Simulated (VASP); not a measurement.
# Al16CN15 (a cell with a defect) in VASP: electric field gradients with HSE06

Aim: the electric field gradients of Al16CN15 (a cell with a defect) with HSE06.

All numbers are computed with VASP 6.6.1; they aren't measurements. Logs are shortened: lines on timing, memory, paths and dates and some standing lists are left out, and cuts for length are marked.

## (1) The cell of the first run

The cell holds a defect, 32 atoms: a = 6.227 Å, b = 6.227 Å, c = 9.967 Å, α = 90.00°, β = 90.00°, γ = 120.00°.

## (2) Electric field gradients, HSE06, collinear spin

POSCAR

```
Al16CN15
1.0
    6.2272146276      0.0000000575      0.0000000000
   -3.1136073635      5.3929260336      0.0000000000
    0.0000000000      0.0000000000      9.9673533283
Al N C
16 15 1
Direct
    0.3352858062      0.1643556150      0.2498955050
    0.1646362967      0.3354246665      0.4998674212
    0.3324881179      0.1687105635      0.7502498604
    0.1675366007      0.3324319444      1.0015268074
    0.3384869330      0.6646169696      0.2517668124
    0.1729672070      0.8427707634      0.4989591955
    0.3314874976      0.6665618045      0.7516140314
    0.1690159489      0.8327765718      0.9988158914
    0.8357233849      0.1617906252      0.2516652663
    0.6568923529      0.3262878820      0.4983594476
    0.8344207716      0.1689336734      0.7513929644
    0.6671096093      0.3310575676      0.9989136201
    0.8418746912      0.6574321949      0.2454432079
    0.6610343028      0.8380786346      0.5068380302
    0.8332013511      0.6686673948      0.7481408686
    0.6684614677      0.8308062264      0.9995430857
    0.3291280942      0.1703687479      0.4389047605
    0.1701919248      0.3301131451      0.1911968130
    0.3326534520      0.1676491827      0.9397734557
    0.1672685905      0.3335244460      0.6904047877
    0.3310146408      0.6706501757      0.4411665123
    0.1758096771      0.8308528694      0.1878273143
    0.3331747339      0.6657471280      0.9411553257
    0.1692206746      0.8346669758      0.6905538909
    0.8291577584      0.1683391767      0.4411168145
    0.6686990153      0.3237767017      0.1877954520
    0.8335035134      0.1665567279      0.9412793878
    0.6674108865      0.3327799506      0.6903653632
    0.6738977250      0.8271109400      0.1914095042
    0.8339058269      0.6661298464      0.9394243501
    0.6652463852      0.8352968439      0.6955612989
    0.8284840774      0.6711867408      0.4434843860
```

INCAR.step1

```
ALGO     = Normal         # electronic algorithm
EDIFF    = 1E-5           # SCF threshold, eV
ENCUT    = 520            # plane-wave cutoff, eV
GGA      = PE             # functional
ISIF     = 2              # what is computed and relaxed
ISMEAR   = 0              # smearing method
ISPIN    = 2              # spin polarisation
LASPH    = T              # aspherical terms in the spheres
LCHARG   = F              # write CHGCAR
LORBIT   = 11             # projections on sites
LREAL    = Auto         
LUSENCCL = F            
LWAVE    = T              # write WAVECAR
MAGMOM   = 0 0 0 0 0 0.01 0 0 0 0.01 0 0 0 0.02 0 0 0 0 0 0 0.08 0 0 0.01 0.09 0 0 0.01 0.03 0 0 0.45 # initial moments
NBANDS   = 90             # bands
NELM     = 150            # most SCF steps
NUPDOWN  = 1.0            # fixed moment
PREC     = Accurate       # precision mode
SIGMA    = 0.01           # smearing width, eV
```

INCAR.step2

```
ALGO     = Normal         # electronic algorithm
EDIFF    = 1E-8           # SCF threshold, eV
ENCUT    = 520            # plane-wave cutoff, eV
GGA      = PE             # functional
HFSCREEN = 0.2079         # screening, 1/A
ISIF     = 2              # what is computed and relaxed
ISMEAR   = 0              # smearing method
ISPIN    = 2              # spin polarisation
ISTART   = 1            
LASPH    = T              # aspherical terms in the spheres
LCHARG   = F              # write CHGCAR
LEFG     = T            
LHFCALC  = T              # exact exchange
LORBIT   = 11             # projections on sites
LREAL    = Auto         
LUSENCCL = F            
LWAVE    = F              # write WAVECAR
MAGMOM   = 0 0 0 0 0 0.01 0 0 0 0.01 0 0 0 0.02 0 0 0 0 0 0 0.08 0 0 0.01 0.09 0 0 0.01 0.03 0 0 0.45 # initial moments
NBANDS   = 90             # bands
NELM     = 150            # most SCF steps
NUPDOWN  = 1.0            # fixed moment
PREC     = Accurate       # precision mode
PRECFOCK = Fast         
SIGMA    = 0.01           # smearing width, eV
```

KPOINTS

```
k-points
0
Gamma
  1 1 1
```

Potentials or basis: VASP PAW PBE potentials, release 64 (Al, N, C).

Command:

```bash
$ cat potpaw_PBE.64/Al/POTCAR potpaw_PBE.64/N/POTCAR potpaw_PBE.64/C/POTCAR > POTCAR
$ cp INCAR.step1 INCAR
$ mpirun -np 1 vasp_std > vasp.out
$ cp INCAR.step2 INCAR
$ mpirun -np 1 vasp_std > vasp.out
```

OUTCAR:

```text
EDIFF = 1E-8
   ENCUT = 520
   GGA = PE
   HFSCREEN = 0.2079
   ISIF = 2
   ISMEAR = 0
   ISPIN = 2
   ISTART = 1
   LASPH = T
   LHFCALC = T
   LORBIT = 11
   LREAL = Auto
   NELM = 150
   NUPDOWN = 1.0
   PREC = Accurate
   PRECFOCK = Fast

 ion  position               nearest neighbor table
   1  0.335  0.164  0.250-  18 1.88  17 1.89  26 1.90  22 1.90  10 3.02   6 3.03   4 3.07  12 3.08
                             8 3.08   2 3.10   9 3.10   5 3.11  13 3.11  13 3.12   5 3.12   9 3.12
   2  0.165  0.335  0.500-  17 1.88  20 1.90  21 1.90  25 1.90   9 3.04   5 3.04  11 3.08   3 3.08
                             7 3.08   6 3.09  10 3.09   1 3.10  14 3.11  14 3.12   6 3.13  10 3.13
   3  0.332  0.169  0.750-  20 1.88  19 1.89  24 1.90  28 1.90   6 3.06  10 3.06  12 3.07   4 3.07
                             8 3.07   2 3.08  11 3.10   7 3.10  15 3.11  15 3.12   7 3.12  11 3.12
   4  0.168  0.332  0.002-  19 1.88  18 1.89  23 1.90  27 1.90   1 3.07   3 3.07   9 3.07   5 3.07
                            11 3.07   7 3.07   8 3.11  16 3.11  12 3.11  12 3.12  16 3.12   8 3.12
   5  0.338  0.665  0.252-  22 1.88  21 1.89  18 1.90  29 1.91   2 3.04  13 3.07   4 3.07  16 3.08
                            14 3.08   6 3.08   9 3.10   1 3.11   8 3.11   1 3.12   9 3.13  13 3.16
   6  0.173  0.843  0.499-  17 1.87  21 1.87  24 1.91  32 1.94  10 3.01   1 3.03  14 3.06   3 3.06
                             5 3.08  15 3.09   2 3.09  13 3.10   7 3.10   2 3.13  14 3.17  10 3.21
   7  0.331  0.667  0.752-  24 1.88  31 1.88  23 1.89  20 1.90  14 3.02   8 3.04  16 3.07   4 3.07
                             2 3.08  11 3.10   6 3.10   3 3.10  15 3.11  15 3.12   3 3.12  11 3.13
   8  0.169  0.833  0.999-  23 1.88  22 1.88  19 1.90  30 1.90  13 3.03   7 3.04   3 3.07   1 3.08
                            15 3.09  12 3.10   5 3.11  16 3.11   4 3.11   4 3.12  16 3.12  12 3.12
   9  0.836  0.162  0.252-  26 1.89  25 1.89  18 1.90  29 1.90   2 3.04  13 3.07   4 3.07  10 3.08
[... 17 lines left out ...]
  19  0.333  0.168  0.940-   4 1.88   3 1.89  12 1.90   8 1.90
  20  0.167  0.334  0.690-   3 1.88  11 1.90   7 1.90   2 1.90
  21  0.331  0.671  0.441-   6 1.87   5 1.89  14 1.90   2 1.90
  22  0.176  0.831  0.188-   8 1.88   5 1.88  13 1.89   1 1.90
[... 8 lines left out ...]
  31  0.665  0.835  0.696-  15 1.88  14 1.88  11 1.88   7 1.88
  32  0.828  0.671  0.443-  14 1.91   6 1.94  10 1.94  13 1.98

  LATTYP: Found a hexagonal cell.
 ALAT       =     6.2272146276
 C/A-ratio  =     1.6006118183

  Lattice vectors:

 A1 = (   6.2272146276,   0.0000000575,   0.0000000000)
 A2 = (  -3.1136073635,   5.3929260336,   0.0000000000)
 A3 = (   0.0000000000,   0.0000000000,   9.9673533283)

Analysis of symmetry for initial positions (statically):
=====================================================================
 Subroutine PRICEL returns:
 Original cell was already a primitive cell.

 Routine SETGRP: Setting up the symmetry group for a
 hexagonal supercell.

 Subroutine GETGRP returns: Found  1 space group operations
 (whereof  1 operations were pure point group operations)
 out of a pool of 24 trial point group operations.

The static configuration has the point symmetry C_1 .

Analysis of symmetry for dynamics (positions and initial velocities):
=====================================================================
 Subroutine PRICEL returns:
 Original cell was already a primitive cell.

 Routine SETGRP: Setting up the symmetry group for a
 hexagonal supercell.

 Subroutine GETGRP returns: Found  1 space group operations
 (whereof  1 operations were pure point group operations)
 out of a pool of 24 trial point group operations.

The dynamic configuration has the point symmetry C_1 .

Analysis of structural, dynamic, and magnetic symmetry:
=====================================================================
 Subroutine PRICEL returns:
 Original cell was already a primitive cell.

 Routine SETGRP: Setting up the symmetry group for a
 hexagonal supercell.
[... 211 lines left out ...]
      3     -10.3048      1.00000
      4      -9.4092      1.00000
      5      -9.2483      1.00000
      6      -9.0718      1.00000
[... 67 lines left out ...]
     74      12.5206      0.00000
     75      12.5670      0.00000
 Fermi energy:         6.0131079494

 spin component 2

 k-point     1 :       0.0000    0.0000    0.0000
  band No.  band energies     occupation
      1     -11.2361      1.00000
      2     -10.2960      1.00000
      3     -10.2946      1.00000
      4      -9.2779      1.00000
      5      -9.2098      1.00000
      6      -9.0494      1.00000
[... 67 lines left out ...]
     74      12.5274      0.00000
     75      12.6008      0.00000
 [bands above 75 left out]

------------------------ aborting loop because EDIFF is reached ----------------------------------------

  FORCE on cell =-STRESS in cart. coord.  units (eV):
  Direction    XX          YY          ZZ          XY          YZ          ZX
  --------------------------------------------------------------------------------------
  -------------------------------------------------------------------------------------
  Total        9.6444451     10.5035259    -11.9631354      0.9464831      1.3436356     -2.2645868
  in kB       46.1625374     50.2744742    -57.2608044      4.5302824      6.4312284    -10.8393042
  external PRESSURE =      13.0587357 kB  Pullay stress =       0.0000000 kB

 VOLUME and BASIS-vectors are now :
 -----------------------------------------------------------------------------
  energy-cutoff  :      520.00
  volume of cell :      334.73
      direct lattice vectors                 reciprocal lattice vectors
     6.227214628  0.000000057  0.000000000     0.160585439  0.092714048 -0.000000000
    -3.113607363  5.392926034  0.000000000    -0.000000002  0.185428094  0.000000000
     0.000000000  0.000000000  9.967353328     0.000000000 -0.000000000  0.100327536

 POSITION                                       TOTAL-FORCE (eV/Angst)
 -----------------------------------------------------------------------------------
      1.57616      0.88636      2.49080         0.183667     -0.120131     -0.692429
     -0.01916      1.80892      4.98236         0.049573     -0.018891     -0.156423
      1.54518      0.90984      7.47801         0.370135     -0.165333     -0.371799
      0.00822      1.79278      0.01522        -0.158286      0.054027     -0.545005
      0.03847      3.58423      2.50945         0.228194      0.051072     -0.985494
     -1.54695      4.54500      4.97330        -0.430266      0.549444      0.203297
[... 24 lines left out ...]
      1.54185      4.50469      6.93291        -0.295074      0.169761      0.257381
      3.06934      3.61966      4.42037         1.053895     -0.534188     -0.563816
 -----------------------------------------------------------------------------------
    total drift:                                0.006869      0.003121      0.040927

  FREE ENERGIE OF THE ION-ELECTRON SYSTEM (eV)
  ---------------------------------------------------
  free  energy   TOTEN  =      -265.9711295713 eV

  energy  without entropy=     -265.9711295713  energy(sigma->0) =     -265.97112957

 Electric field gradients (V/A^2)
---------------------------------------------------------------------
 ion       V_xx      V_yy      V_zz      V_xy      V_xz      V_yz
---------------------------------------------------------------------
   1      -8.142    -3.058    11.200     4.620     0.843    -0.446
   2      -6.934    -4.632    11.566     2.659     2.202    -1.192
   3      -7.225    -4.326    11.551     3.116    -1.589     0.683
   4      -6.826    -5.143    11.968     1.631     1.031    -0.321
   5      -7.057    -4.528    11.585     1.336    -0.646     0.276
   6      -7.703   -11.186    18.889    -1.933    -1.576     1.802
[... 24 lines left out ...]
  31     -10.124    -9.756    19.880     0.718     3.092    -1.731
  32      23.427   -17.098    -6.329   -41.611    23.576   -14.583
---------------------------------------------------------------------

 Electric field gradients after diagonalization (V/A^2)
 (convention: |V_zz| > |V_xx| > |V_yy|)
----------------------------------------------------------------------
 ion       V_xx      V_yy      V_zz     asymmetry (V_yy - V_xx)/ V_zz
----------------------------------------------------------------------
   1     -10.914    -0.327    11.241       0.942
   2      -8.983    -2.889    11.872       0.513
   3      -9.352    -2.344    11.696       0.599
   4      -7.875    -4.153    12.028       0.309
   5      -7.658    -3.953    11.611       0.319
   6     -12.080    -7.023    19.103       0.265
[... 24 lines left out ...]
  31     -11.080    -9.206    20.286       0.092
  32     -43.119   -17.762    60.881       0.416
----------------------------------------------------------------------

           NMR quadrupolar parameters

 Cq : quadrupolar parameter    Cq=e*Q*V_zz/h
 eta: asymmetry parameters     (V_yy - V_xx)/ V_zz
 Q  : nuclear electric quadrupole moment in mb (millibarn)
----------------------------------------------------------------------
 ion       Cq(MHz)       eta       Q (mb)
----------------------------------------------------------------------
   1       0.027       0.942       1.000
   2       0.029       0.513       1.000
   3       0.028       0.599       1.000
   4       0.029       0.309       1.000
   5       0.028       0.319       1.000
   6       0.046       0.265       1.000
[... 24 lines left out ...]
  31       0.049       0.092       1.000
  32       0.147       0.416       1.000
----------------------------------------------------------------------

 total charge

# of ion       s       p       d       tot
------------------------------------------
    1        0.391   0.463   0.000   0.854
    2        0.389   0.459   0.000   0.848
    3        0.392   0.465   0.000   0.857
    4        0.392   0.463   0.000   0.856
    5        0.391   0.461   0.000   0.851
    6        0.407   0.481   0.000   0.887
[... 24 lines left out ...]
   31        1.200   2.713   0.000   3.913
   32        0.849   1.668   0.000   2.517
--------------------------------------------------
tot         25.146  49.644   0.000  74.790

 magnetization (x)

# of ion       s       p       d       tot
------------------------------------------
    1        0.000   0.000   0.000   0.000
    2       -0.001  -0.001   0.000  -0.001
    3        0.000   0.001   0.000   0.001
    4        0.000  -0.000   0.000   0.000
    5       -0.000  -0.000   0.000  -0.001
    6       -0.001   0.010   0.000   0.009
[... 24 lines left out ...]
   31       -0.000   0.002   0.000   0.002
   32        0.017   0.336   0.000   0.353
--------------------------------------------------
tot          0.021   0.585   0.000   0.606
```

Wall time 6.6 min (1 × NVIDIA H100 80GB with 1 thread of AMD EPYC 7R13 (Zen 3), shared host); peak memory 1.5 GiB.

Results:

```yaml
Free_energy: -265.9711 eV
Pressure: 1.3 GPa
Largest_force: 1.309 eV/Å
Net_moment: 1.00 μB per cell
Site_moments: Al +0.00, -0.00, +0.01, +0.03 (each value once); N -0.00, +0.00, +0.08, +0.01, +0.03 (each value once); C +0.35 μB
Largest_electric_field_gradient_by_atom: Al +11.2, +11.9, +11.7, +12.0, +11.6, +19.1, +12.1, +11.8, +19.0, +12.5, +10.3, +3.8, +16.2, +15.3 (each value once); N +26.1, +22.9, +21.8, +22.8, -14.2, +21.4, +21.2, +23.1, -15.1, +21.3, +23.3, +23.9, +20.3 (each value once); C +60.9 V/Å²
Valence_electrons_inside_the_program's_atomic_spheres: Al 0.85, 0.86, 0.89, 0.87, 0.88, 0.84 (each value once); N 3.93, 3.90, 3.89, 3.88, 3.91 (each value once); C 2.52
```

Forces in eV/Å, atoms in the order of the input:
```
Al   0.184 -0.120 -0.692
Al   0.050 -0.019 -0.156
Al   0.370 -0.165 -0.372
Al  -0.158  0.054 -0.545
Al   0.228  0.051 -0.985
Al  -0.430  0.549  0.203
Al   0.049  0.073 -0.284
Al  -0.042  0.076 -0.450
Al   0.076 -0.228 -1.003
Al  -0.753  0.101  0.322
Al  -0.107 -0.040 -0.235
Al  -0.068 -0.011 -0.486
Al  -0.282  0.202 -0.462
Al  -0.463  0.220  0.393
Al   0.251 -0.196 -0.511
Al  -0.191  0.168 -0.321
N    0.407 -0.222  0.384
N   -0.287  0.171  0.721
N    0.111 -0.079  0.484
N   -0.210  0.113  0.189
N    0.274 -0.264  0.364
N   -0.142  0.079  0.492
N    0.181 -0.156  0.407
N   -0.060  0.144  0.419
N    0.389 -0.077  0.339
N   -0.138  0.092  0.525
N    0.290 -0.078  0.378
N   -0.184 -0.086  0.375
N   -0.314  0.116  0.377
N    0.209 -0.104  0.438
N   -0.295  0.170  0.257
C    1.054 -0.534 -0.564
```

Stress tensor (GPa, compression positive):
```
 4.62  0.45 -1.08
 0.45  5.03  0.64
-1.08  0.64 -5.73
```

Electric field gradients, principal values (V/Å²):
| atom | least | middle | greatest (by size) |
| --- | --- | --- | --- |
| 1 Al | -0.327 | -10.914 | 11.241 |
| 2 Al | -2.889 | -8.983 | 11.872 |
| 3 Al | -2.344 | -9.352 | 11.696 |
| 4 Al | -4.153 | -7.875 | 12.028 |
| 5 Al | -3.953 | -7.658 | 11.611 |
| 6 Al | -7.023 | -12.080 | 19.103 |
| 7 Al | -4.918 | -7.137 | 12.056 |
| 8 Al | -2.302 | -9.522 | 11.824 |
| 9 Al | -4.300 | -7.659 | 11.959 |
| 10 Al | -6.699 | -12.347 | 19.046 |
| 11 Al | -5.769 | -6.763 | 12.532 |
| 12 Al | -2.172 | -9.697 | 11.869 |
| 13 Al | -1.649 | -8.692 | 10.340 |
| 14 Al | -1.097 | -2.685 | 3.782 |
| 15 Al | -5.353 | -10.826 | 16.180 |
| 16 Al | -4.382 | -10.949 | 15.331 |
| 17 N | -2.152 | -23.918 | 26.070 |
| 18 N | -10.291 | -12.574 | 22.865 |
| 19 N | -10.457 | -11.388 | 21.845 |
| 20 N | -10.377 | -12.398 | 22.775 |
| 21 N | 0.381 | 13.813 | -14.194 |
| 22 N | -8.337 | -13.044 | 21.381 |
| 23 N | -10.085 | -11.152 | 21.237 |
| 24 N | -11.415 | -11.648 | 23.063 |
| 25 N | 2.217 | 12.854 | -15.070 |
| 26 N | -8.417 | -12.955 | 21.373 |
| 27 N | -9.932 | -11.374 | 21.306 |
| 28 N | -11.360 | -11.921 | 23.280 |
| 29 N | -9.890 | -13.040 | 22.930 |
| 30 N | -11.050 | -12.870 | 23.919 |
| 31 N | -9.206 | -11.080 | 20.286 |
| 32 C | -17.762 | -43.119 | 60.881 |

Caveat: the k points lie up to 1.17 Å⁻¹ apart; without QUAD_EFG the Cq values of the log hold for a quadrupole moment of 1 mb, not for the nuclei; the PAW data sets were made with another functional, which shifts forces and pressure a little; the total moment is fixed, so each spin has its own Fermi level.
